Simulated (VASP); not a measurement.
# YZn (Fm-3m) in VASP: single point with PBEsol

Aim: the single point of YZn with PBEsol.

All numbers are computed with VASP 6.6.1; they aren't measurements. Logs are shortened: lines on timing, memory, paths and dates and some standing lists are left out, and cuts for length are marked.

**1. The cell of the first run**

Symmetry: Fm-3m, No. 225, cubic system. Conventional cell: a = 5.926 Å, b = 5.926 Å, c = 5.926 Å, α = 90.00°, β = 90.00°, γ = 90.00°. Within 3.9 Å of Y (site symmetry m-3m) lie 6 Zn at 2.96 Å. Zn (site symmetry m-3m) has 6 Y at 2.96 Å within 3.9 Å.

**2. Single point, PBEsol**

Input file INCAR:

```
SYSTEM = YZn
PREC = Accurate
ENCUT = 500
EDIFF = 1E-6
ISMEAR = -1
SIGMA = 0.1
LREAL = .False.
LASPH = .True.
NELM = 120
ALGO = Normal
ISIF = 2
LWAVE = .False.
LCHARG = .True.
GGA = PS
LELF = .True.
LVHAR = .True.
NBANDS = 18
GGA_COMPAT = .False.
```

Input file KPOINTS:

```
Automatic mesh
0
Gamma
  13 13 13
  0 0 0
```

Input file POSCAR:

```
YZn
1.0
    0.0000000000      2.9629850000      2.9629850000
    2.9629850000      0.0000000000      2.9629850000
    2.9629850000      2.9629850000      0.0000000000
Y Zn
1 1
Direct
    0.0000000000      0.0000000000      0.0000000000
    0.5000000000      0.5000000000      0.5000000000
```

Potentials or basis: VASP PAW PBE potentials, release 64 (Y_sv, Zn).

Command:

```sh
$ cat potpaw_PBE.64/Y_sv/POTCAR potpaw_PBE.64/Zn/POTCAR > POTCAR
$ mpirun -np 1 vasp_std > vasp.out
```

OUTCAR:

```text
SYSTEM = YZn
   PREC = Accurate
   ENCUT = 500
   EDIFF = 1E-6
   ISMEAR = -1
   LREAL = .False.
   LASPH = .True.
   NELM = 120
   ISIF = 2
   GGA = PS

 ion  position               nearest neighbor table
   1  0.000  0.000  0.000-   2 2.96   2 2.96   2 2.96   2 2.96   2 2.96   2 2.96
   2  0.500  0.500  0.500-   1 2.96   1 2.96   1 2.96   1 2.96   1 2.96   1 2.96

  LATTYP: Found a face centered cubic cell.
 ALAT       =     5.9259700000

  Lattice vectors:

 A1 = (   0.0000000000,   2.9629850000,   2.9629850000)
 A2 = (   2.9629850000,   0.0000000000,   2.9629850000)
 A3 = (   2.9629850000,   2.9629850000,   0.0000000000)

Analysis of symmetry for initial positions (statically):
=====================================================================
 Subroutine PRICEL returns:
 Original cell was already a primitive cell.

 Routine SETGRP: Setting up the symmetry group for a
 face centered cubic supercell.

 Subroutine GETGRP returns: Found 48 space group operations
 (whereof 48 operations were pure point group operations)
 out of a pool of 48 trial point group operations.

The static configuration has the point symmetry O_h .

Analysis of symmetry for dynamics (positions and initial velocities):
=====================================================================
 Subroutine PRICEL returns:
 Original cell was already a primitive cell.

 Routine SETGRP: Setting up the symmetry group for a
 face centered cubic supercell.

 Subroutine GETGRP returns: Found 48 space group operations
 (whereof 48 operations were pure point group operations)
 out of a pool of 48 trial point group operations.

The dynamic configuration has the point symmetry O_h .

 Subroutine INISYM returns: Found 48 space group operations
 (whereof 48 operations are pure point group operations),
 and found     1 'primitive' translations

----------------------------------------------------------------------------------------

                                     Primitive cell

  volume of cell :      52.0258

  direct lattice vectors                    reciprocal lattice vectors
     0.000000000  2.962985000  2.962985000    -0.168748745  0.168748745  0.168748745
     2.962985000  0.000000000  2.962985000     0.168748745 -0.168748745  0.168748745
     2.962985000  2.962985000  0.000000000     0.168748745  0.168748745 -0.168748745

  length of vectors
     4.190293572  4.190293572  4.190293572     0.292281400  0.292281400  0.292281400

  position of ions in fractional coordinates (direct lattice)
     0.000000000  0.000000000  0.000000000
     0.500000000  0.500000000  0.500000000

  ion indices of the primitive-cell ions
   primitive index   ion index
                 1           1
                 2           2

----------------------------------------------------------------------------------------

 KPOINTS: Automatic mesh

Automatic generation of k-mesh.
 Grid dimensions read from file:
 generate k-points for:   13   13   13

 Generating k-lattice:

  Cartesian coordinates                     Fractional coordinates (reciprocal lattice)
    -0.012980673  0.012980673  0.012980673     0.076923077  0.000000000  0.000000000
     0.012980673 -0.012980673  0.012980673     0.000000000  0.076923077  0.000000000
     0.012980673  0.012980673 -0.012980673     0.000000000  0.000000000  0.076923077

  Length of vectors
     0.022483185  0.022483185  0.022483185

  Shift w.r.t. Gamma in fractional coordinates (k-lattice)
     0.000000000  0.000000000  0.000000000

 Subroutine IBZKPT returns following result:
 ===========================================

 Found     84 irreducible k-points:

 Following reciprocal coordinates:
            Coordinates               Weight
  0.000000  0.000000  0.000000      1.000000
  0.076923  0.000000  0.000000      8.000000
  0.153846  0.000000  0.000000      8.000000
  0.230769  0.000000  0.000000      8.000000
  0.307692  0.000000  0.000000      8.000000
  0.384615  0.000000  0.000000      8.000000
[... 16 lines left out ...]
  0.384615  0.153846  0.000000     24.000000
  0.461538  0.153846  0.000000     24.000000
 [... further k-points ...]
   k-points           NKPTS =     84   k-points in BZ     NKDIM =     84   number of bands    NBANDS=     18
   number of dos      NEDOS =    301   number of ions     NIONS =      2
   total plane-waves  NPLWV =  32768
   dimension x,y,z NGX =    32 NGY =   32 NGZ =   32
   dimension x,y,z NGXF=    64 NGYF=   64 NGZF=   64
   ions per type =               1   1
   NGX,Y,Z   is equivalent  to a cutoff of  12.70, 12.70, 12.70 a.u.
   NGXF,Y,Z  is equivalent  to a cutoff of  25.39, 25.39, 25.39 a.u.
 SYSTEM =  YZn
   PREC   = accura    normal or accurate (medium, high low for compatibility)
   ISTART =      0    job   : 0-new  1-cont  2-samecut
   ICHARG =      2    charge: 1-file 2-atom 10-const
   ISPIN  =      1    spin polarized calculation?
   LNONCOLLINEAR =      F non collinear calculations
   LSORBIT =      F    spin-orbit coupling
   LASPH  =      T    aspherical Exc in radial PAW
   ENCUT  =  500.0 eV  36.75 Ry    6.06 a.u.   7.64  7.64  7.64*2*pi/ulx,y,z
   NELM   =    120;   NELMIN=  2; NELMDL= -5     # of ELM steps
   EDIFF  = 0.1E-05   stopping-criterion for ELM
   LREAL  =      F    real-space projection
   EDIFFG = 0.1E-04   stopping-criterion for IOM
   NSW    =      0    number of steps for IOM
   IBRION =     -1    ionic relax: 0-MD 1-quasi-New 2-CG
   NFREE  =      0    steps in history (QN), initial steepest desc. (CG)
   ISIF   =      2    stress and relaxation
   ISYM   =      2    0-nonsym 1-usesym 2-fastsym
   POTIM  = 0.5000    time-step for ionic-motion
   TEBEG  =    0.0;   TEEND  =   0.0 temperature during run
   PSTRESS=    0.0 pullay stress
   NELECT =      23.0000    total number of electrons
   NUPDOWN=      -1.0000    fix difference up-down
   EMIN   =  10.00;   EMAX   =-10.00  energy-range for DOS
   EFERMI =   0.00;   METHOD = LEGACY
   ISMEAR =    -1;   SIGMA  =   0.10  broadening in eV -4-tet -1-fermi 0-gaus
   EFERMI_NEDOS =   21; number of points for ismear=-14 and -15
   IALGO  =     38    algorithm
   IMIX   =      4    mixing-type and parameters
     AMIX     =   0.40;   BMIX     =  1.00
     AMIX_MAG =   1.60;   BMIX_MAG =  1.00
  volume/ion in A,a.u.               =      26.01       175.54
  Fermi-wavevector in a.u.,A,eV,Ry     =   1.247129  2.356732 21.161554  1.555330
  Thomas-Fermi vector in A             =   2.381275
   LORBIT       =      0    0 simple, 1 ext, 2 COOP (PROOUT), +10 PAW based schemes
   GGA     = PS    functional components
   LHFCALC =     F    Hartree Fock is set to
   AEXX    =    0.0000 exact exchange contribution
   IVDW    =     0    specifies the selected vdW correction
   LEPSILON=     F    determine dielectric tensor
   LRPA    =     F    only Hartree local field effects (RPA)
 non-spin polarized calculation
  energy-cutoff  :      500.00
  volume of cell :       52.03
 maximum number of plane-waves:      1363
   NGX = 15   NGY = 15   NGZ = 15

 number of electron      22.9999986 magnetization

 Free energy of the ion-electron system (eV)
  ---------------------------------------------------
  ext. energy  EPLUGINS =         0.00000000
  ---------------------------------------------------
  free energy    TOTEN  =        -8.52347951 eV

  energy without entropy =       -8.44992504  energy(sigma->0) =       -8.48670227

 E-fermi :   2.2191     XC(G=0):  -9.8624

 val. band max:        2.2029731998   @ k =   0.3077   0.1538   0.0769
 cond. band min:       2.2412921946   @ k =  -0.3077   0.1538   0.0000
 fundamental gap:      0.0383189948
 Fermi energy:         2.2191010744

 k-point     1 :       0.0000    0.0000    0.0000
  band No.  band energies     occupation
      1     -40.6022      2.00000
      2     -20.5400      2.00000
      3     -20.5400      2.00000
      4     -20.5400      2.00000
      5      -5.0004      2.00000
      6      -5.0004      2.00000
[... 10 lines left out ...]
     17       7.1473      0.00000
     18       7.1473      0.00000

 k-point     2 :       0.0769    0.0000    0.0000
  band No.  band energies     occupation
      1     -40.6017      2.00000
      2     -20.5479      2.00000
      3     -20.5412      2.00000
      4     -20.5412      2.00000
      5      -4.9942      2.00000
      6      -4.9942      2.00000
[... 10 lines left out ...]
     17       7.5260      0.00000
     18       7.5260      0.00000

 k-point     3 :       0.1538    0.0000    0.0000
  band No.  band energies     occupation
      1     -40.6003      2.00000
      2     -20.5697      2.00000
      3     -20.5445      2.00000
      4     -20.5445      2.00000
      5      -4.9770      2.00000
      6      -4.9770      2.00000
[... 10 lines left out ...]
     17       8.3633      0.00000
     18       8.3633      0.00000

 k-point     4 :       0.2308    0.0000    0.0000
  band No.  band energies     occupation
      1     -40.5984      2.00000
      2     -20.6001      2.00000
      3     -20.5492      2.00000
      4     -20.5492      2.00000
      5      -4.9528      2.00000
      6      -4.9528      2.00000
[... 375 lines left out ...]
      4     -20.5605      2.00000
      5      -4.9615      2.00000
      6      -4.9344      2.00000
[... 10 lines left out ...]
     17       8.3356      0.00000
     18       9.5061      0.00000

 k-point    23 :       0.3846    0.1538    0.0000
  band No.  band energies     occupation
      1     -40.5948      2.00000
      2     -20.6392      2.00000
      3     -20.5673      2.00000
      4     -20.5648      2.00000
      5      -4.9380      2.00000
      6      -4.9215      2.00000
[... 10 lines left out ...]
     17       8.7265      0.00000
     18       9.1675      0.00000

 k-point    24 :       0.4615    0.1538    0.0000
  band No.  band energies     occupation
      1     -40.5935      2.00000
      2     -20.6571      2.00000
      3     -20.5738      2.00000
      4     -20.5667      2.00000
      5      -4.9149      2.00000
      6      -4.9135      2.00000
[... 10 lines left out ...]
     17       8.6866      0.00000
     18       9.0552      0.00000

 [... further k-points ...]

------------------------ aborting loop because EDIFF is reached ----------------------------------------

  FORCE on cell =-STRESS in cart. coord.  units (eV):
  Direction    XX          YY          ZZ          XY          YZ          ZX
  --------------------------------------------------------------------------------------
  -------------------------------------------------------------------------------------
  Total       -0.8141794     -0.8141794     -0.8141794      0.0000000     -0.0000000     -0.0000000
  in kB      -25.0733481    -25.0733481    -25.0733481      0.0000000     -0.0000000     -0.0000000
  external PRESSURE =     -25.0733481 kB  Pullay stress =       0.0000000 kB

 VOLUME and BASIS-vectors are now :
 -----------------------------------------------------------------------------
  energy-cutoff  :      500.00
  volume of cell :       52.03
      direct lattice vectors                 reciprocal lattice vectors
     0.000000000  2.962985000  2.962985000    -0.168748745  0.168748745  0.168748745
     2.962985000  0.000000000  2.962985000     0.168748745 -0.168748745  0.168748745
     2.962985000  2.962985000  0.000000000     0.168748745  0.168748745 -0.168748745

 POSITION                                       TOTAL-FORCE (eV/Angst)
 -----------------------------------------------------------------------------------
      0.00000      0.00000      0.00000         0.000000      0.000000      0.000000
      2.96299      2.96299      2.96299         0.000000      0.000000      0.000000
 -----------------------------------------------------------------------------------
    total drift:                                0.000000     -0.000000      0.000000

  FREE ENERGIE OF THE ION-ELECTRON SYSTEM (eV)
  ---------------------------------------------------
  free  energy   TOTEN  =        -8.5234795092 eV

  energy  without entropy=       -8.4499250389  energy(sigma->0) =       -8.48670227
```

Run time: 63 s. Hardware: 1 thread of Intel Xeon Platinum 8259CL at 2.50GHz (Skylake/Cascade Lake), shared host; peak memory 0.24 GiB.

Results:

| Item | Value |
| --- | --- |
| Free energy | -8.5235 eV |
| Pressure | -2.5 GPa |
| Band gap on the k mesh | zero (an odd number of electrons rules out a gap without spin polarisation) |

Caveat: the PAW data sets were made with another functional, which shifts forces and pressure a little.
